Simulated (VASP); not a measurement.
# HfMo2 (Fd-3m) in VASP: a series of runs, part 2 of 2

VASP 6.6.1. The steps go on from the part before.

### Step 5. Relaxation of cell and atoms, PBEsol

This run uses another cell than the first one, of 17.97 Å³/atom.

INCAR reads:

```
PREC = Accurate
ENCUT = 600
EDIFF = 1E-7
ISMEAR = 0
SIGMA = 0.1
LREAL = F
LASPH = T
NELM = 80
ALGO = Fast
ISIF = 3
LWAVE = F
LCHARG = F
GGA = PS
IBRION = 2
NSW = 100
EDIFFG = -0.005
```

KPOINTS reads:

```
regular mesh
0
Gamma
  8 8 8
```

POSCAR reads:

```
HfMo2
1.0
    0.0000000000      3.7775000000      3.7775000000
    3.7775000000      0.0000000000      3.7775000000
    3.7775000000      3.7775000000      0.0000000000
Hf Mo
2 4
Direct
    0.5000000000      0.5000000000      0.5000000000
    0.7500000000      0.7500000000      0.7500000000
    0.1250000000      0.1250000000      0.1250000000
    0.6250000000      0.1250000000      0.1250000000
    0.1250000000      0.1250000000      0.6250000000
    0.1250000000      0.6250000000      0.1250000000
```

Potentials or basis: VASP PAW PBE potentials, release 64 (Hf_pv, Mo_sv).

Run with:

```console
$ cat potpaw_PBE.64/Hf_pv/POTCAR potpaw_PBE.64/Mo_sv/POTCAR > POTCAR
$ mpirun -np 1 vasp_std > vasp.out
```

OUTCAR:

```text
PREC = Accurate
   ENCUT = 600
   EDIFF = 1E-7
   ISMEAR = 0
   LREAL = F
   LASPH = T
   NELM = 80
   ISIF = 3
   GGA = PS
   IBRION = 2
   NSW = 100
   EDIFFG = -0.005

 ion  position               nearest neighbor table
   1  0.500  0.500  0.500-   3 3.13   5 3.13   6 3.13   3 3.13   4 3.13   5 3.13   3 3.13   4 3.13
                             6 3.13   4 3.13   5 3.13   6 3.13   2 3.27   2 3.27   2 3.27   2 3.27
   2  0.750  0.750  0.750-   4 3.13   5 3.13   6 3.13   3 3.13   4 3.13   6 3.13   3 3.13   4 3.13
                             5 3.13   3 3.13   5 3.13   6 3.13   1 3.27   1 3.27   1 3.27   1 3.27
   3  0.125  0.125  0.125-   4 2.67   5 2.67   6 2.67   5 2.67   6 2.67   4 2.67   1 3.13   2 3.13
                             1 3.13   2 3.13   1 3.13   2 3.13
   4  0.625  0.125  0.125-   3 2.67   5 2.67   6 2.67   3 2.67   5 2.67   6 2.67   2 3.13   1 3.13
                             1 3.13   2 3.13   2 3.13   1 3.13
   5  0.125  0.125  0.625-   3 2.67   3 2.67   4 2.67   6 2.67   6 2.67   4 2.67   1 3.13   2 3.13
                             1 3.13   2 3.13   1 3.13   2 3.13
   6  0.125  0.625  0.125-   3 2.67   5 2.67   3 2.67   4 2.67   5 2.67   4 2.67   2 3.13   1 3.13
                             2 3.13   2 3.13   1 3.13   1 3.13

  LATTYP: Found a face centered cubic cell.
 ALAT       =     7.5550000000

  Lattice vectors:

 A1 = (   0.0000000000,   3.7775000000,   3.7775000000)
 A2 = (   3.7775000000,   0.0000000000,   3.7775000000)
 A3 = (   3.7775000000,   3.7775000000,   0.0000000000)

Analysis of symmetry for initial positions (statically):
=====================================================================
 Subroutine PRICEL returns:
 Original cell was already a primitive cell.

 Routine SETGRP: Setting up the symmetry group for a
 face centered cubic supercell.

 Subroutine GETGRP returns: Found 48 space group operations
 (whereof 24 operations were pure point group operations)
 out of a pool of 48 trial point group operations.

The static configuration has the point symmetry T_d .
 The point group associated with its full space group is O_h .

Analysis of symmetry for dynamics (positions and initial velocities):
=====================================================================
 Subroutine PRICEL returns:
 Original cell was already a primitive cell.
[... 146 lines left out ...]
   LEPSILON=     F    determine dielectric tensor
   LRPA    =     F    only Hartree local field effects (RPA)
 conjugate gradient relaxation of ions
 non-spin polarized calculation
 RMM-DIIS sequential band-by-band and
 Gauss-broadening in eV      SIGMA  =   0.10
  energy-cutoff  :      600.00
  volume of cell :      107.81
 maximum number of plane-waves:      3647
 NGX is ok and might be reduce to    48
   NGX = 21   NGY = 21   NGZ = 21

--------------------------------------- Ionic step        1  -------------------------------------------

 number of electron      75.9999994 magnetization

 Free energy of the ion-electron system (eV)
  ---------------------------------------------------
  ext. energy  EPLUGINS =         0.00000000
  ---------------------------------------------------
  free energy    TOTEN  =       -69.07406892 eV

  energy without entropy =      -69.06511502  energy(sigma->0) =      -69.06959197

------------------------ aborting loop because EDIFF is reached ----------------------------------------

  FORCE on cell =-STRESS in cart. coord.  units (eV):
  Direction    XX          YY          ZZ          XY          YZ          ZX
  --------------------------------------------------------------------------------------
  -------------------------------------------------------------------------------------
  Total       -3.5100500     -3.5100500     -3.5100500      0.0000000     -0.0000000      0.0000000
  in kB      -52.1651515    -52.1651515    -52.1651515      0.0000000     -0.0000000      0.0000000
  external PRESSURE =     -52.1651515 kB  Pullay stress =       0.0000000 kB
[... 107 lines left out ...]
--------------------------------------- Ionic step        4  -------------------------------------------

 number of electron      76.0000000 magnetization

 Free energy of the ion-electron system (eV)
  ---------------------------------------------------
  ext. energy  EPLUGINS =         0.00000000
  ---------------------------------------------------
  free energy    TOTEN  =       -69.11948141 eV

  energy without entropy =      -69.11182539  energy(sigma->0) =      -69.11565340

 E-fermi :   9.0776     XC(G=0): -12.7470

 val. band max:        9.0573897734   @ k =   0.3750   0.3750   0.0000
 cond. band min:       9.1114953185   @ k =   0.1250   0.0000   0.0000
 fundamental gap:      0.0541055451
 Fermi energy:         9.0775539674

 k-point     1 :       0.0000    0.0000    0.0000
  band No.  band energies     occupation
      1     -51.5805      2.00000
      2     -51.2585      2.00000
      3     -51.2585      2.00000
      4     -51.2585      2.00000
      5     -26.9058      2.00000
      6     -26.0140      2.00000
[... 1141 lines left out ...]
     44      11.3979      0.00000
     45      11.6074      0.00000

 [... further k-points ...]
[... 5 lines left out ...]
  --------------------------------------------------------------------------------------
  -------------------------------------------------------------------------------------
  Total       -0.0073900     -0.0073900     -0.0073900     -0.0000000      0.0000000      0.0000000
  in kB       -0.1126769     -0.1126769     -0.1126769     -0.0000000      0.0000000      0.0000000
  external PRESSURE =      -0.1126769 kB  Pullay stress =       0.0000000 kB
[... 21 lines left out ...]
  FREE ENERGIE OF THE ION-ELECTRON SYSTEM (eV)
  ---------------------------------------------------
  free  energy   TOTEN  =       -69.1194814061 eV

  energy  without entropy=      -69.1118253870  energy(sigma->0) =      -69.11565340

 reached required accuracy - stopping structural energy minimisation
```

OSZICAR:

```text
N       E                     dE             d eps       ncg     rms          rms(c)
DAV:   1     0.861832599128E+03    0.86183E+03   -0.50144E+04  2610   0.192E+03
[... 57 lines left out ...]
RMM:   2    -0.691195156347E+02    0.22998E-03   -0.13742E-03  2771   0.167E-01    0.474E-02
RMM:   3    -0.691194809343E+02    0.34700E-04   -0.97478E-05  2682   0.415E-02    0.220E-02
RMM:   4    -0.691194780033E+02    0.29309E-05   -0.45212E-05  2740   0.313E-02    0.183E-02
RMM:   5    -0.691194795229E+02   -0.15195E-05   -0.94825E-06  3112   0.127E-02    0.129E-02
RMM:   6    -0.691194809889E+02   -0.14660E-05   -0.14381E-06  2671   0.477E-03    0.361E-03
RMM:   7    -0.691194814305E+02   -0.44166E-06   -0.66019E-07  2122   0.341E-03    0.101E-03
RMM:   8    -0.691194814061E+02    0.24380E-07   -0.82135E-08  1537   0.129E-03
   4 F= -.69119481E+02 E0= -.69115653E+02  d E =-.454125E-01
```

CONTCAR:

```text
HfMo2
   1.00000000000000
     0.0000000000000000    3.7453790520612200    3.7453790520612200
     3.7453790520612200   -0.0000000000000000    3.7453790520612200
     3.7453790520612200    3.7453790520612200   -0.0000000000000000
  Hf              Mo
     2     4
Direct
     0.5000000000000000    0.5000000000000000    0.5000000000000000
     0.7500000000000000    0.7500000000000000    0.7500000000000000
     0.1250000000000000    0.1250000000000000    0.1250000000000000
     0.6250000000000000    0.1250000000000000    0.1250000000000000
     0.1250000000000000    0.1250000000000000    0.6250000000000000
     0.1250000000000000    0.6250000000000000    0.1250000000000000

  0.00000000E+00  0.00000000E+00  0.00000000E+00
  0.00000000E+00  0.00000000E+00  0.00000000E+00
  0.00000000E+00  0.00000000E+00  0.00000000E+00
  0.00000000E+00  0.00000000E+00  0.00000000E+00
  0.00000000E+00  0.00000000E+00  0.00000000E+00
  0.00000000E+00  0.00000000E+00  0.00000000E+00
```

Run time: 31 min. Hardware: 1 thread of Oxide Virtual Turin-like, shared host; peak memory 0.39 GiB.

Results:

| Item | Value |
| --- | --- |
| Free energy | -69.1195 eV |
| Relaxed volume | 17.51 Å³/atom |
| Relaxed cell | a = 5.297 Å, b = 5.297 Å, c = 5.297 Å, α = 60.00°, β = 60.00°, γ = 60.00° |
| Space group after relaxing (to 0.1 Å) | Fd-3m (No. 227) |
| Energy gained by relaxing | 7.6 meV/atom |
| Ionic steps | 4 |
| Pressure after relaxing | 0.0 GPa |
| Band gap on the k mesh | zero (bands 38 and 39 overlap by 1.48 eV) |

Step by step:
| step | energy change (eV) | largest force (eV/Å) | pressure (GPa) | volume (Å³) |
| --- | --- | --- | --- | --- |
| 1 | 0.0000 | 0.0000 | -5.22 | 107.81 |
| 2 | 0.2194 | 0.0000 | 14.52 | 98.93 |
| 3 | -0.0454 | 0.0000 | -0.12 | 105.13 |
| 4 | -0.0454 | 0.0000 | -0.01 | 105.08 |

Final structure:
```
Hf Mo
1.0
     0.00000    3.74538    3.74538
     3.74538    0.00000    3.74538
     3.74538    3.74538    0.00000
Hf Mo
2 4
Direct
  0.50000 0.50000 0.50000
  0.75000 0.75000 0.75000
  0.12500 0.12500 0.12500
  0.62500 0.12500 0.12500
  0.12500 0.12500 0.62500
  0.12500 0.62500 0.12500
```

Caveat: the PAW data sets were made with another functional, which shifts forces and pressure a little; spin-orbit coupling is left out, which moves the levels of the heavy elements.

### Step 6. The runs side by side

| task | cell | cutoff (eV) | gap on the mesh (eV) | pressure (GPa) |
| --- | --- | --- | --- | --- |
| single point | a = 5.297 Å, angles 60.0°, 6 atoms | 520 | none | 0.0 |
| single point | a = 5.350 Å, angles 60.0°, 6 atoms | 520 | none | -6.0 |
| single point | a = 5.401 Å, angles 60.0°, 6 atoms | 520 | none | -11.1 |
| relaxation of cell and atoms | relaxed from a = 5.342 Å, angles 60.0°, 6 atoms | 600 | none | 0.0 |

Alike in all rows: level PBEsol; potentials or basis VASP PAW PBE potentials, release 64 (Hf_pv, Mo_sv); no spin polarisation; k mesh 8 × 8 × 8; smearing gaussian 0.1 eV.

Caveats: the PAW data sets were made with another functional, which shifts forces and pressure a little; spin-orbit coupling is left out, which moves the levels of the heavy elements; the cell stands under tension (at least some runs).

Total energies depend on the potentials used, so only differences within one code and one set of settings carry meaning.

The gap in the log of VASP goes by the Fermi energy; the results here count the filled bands.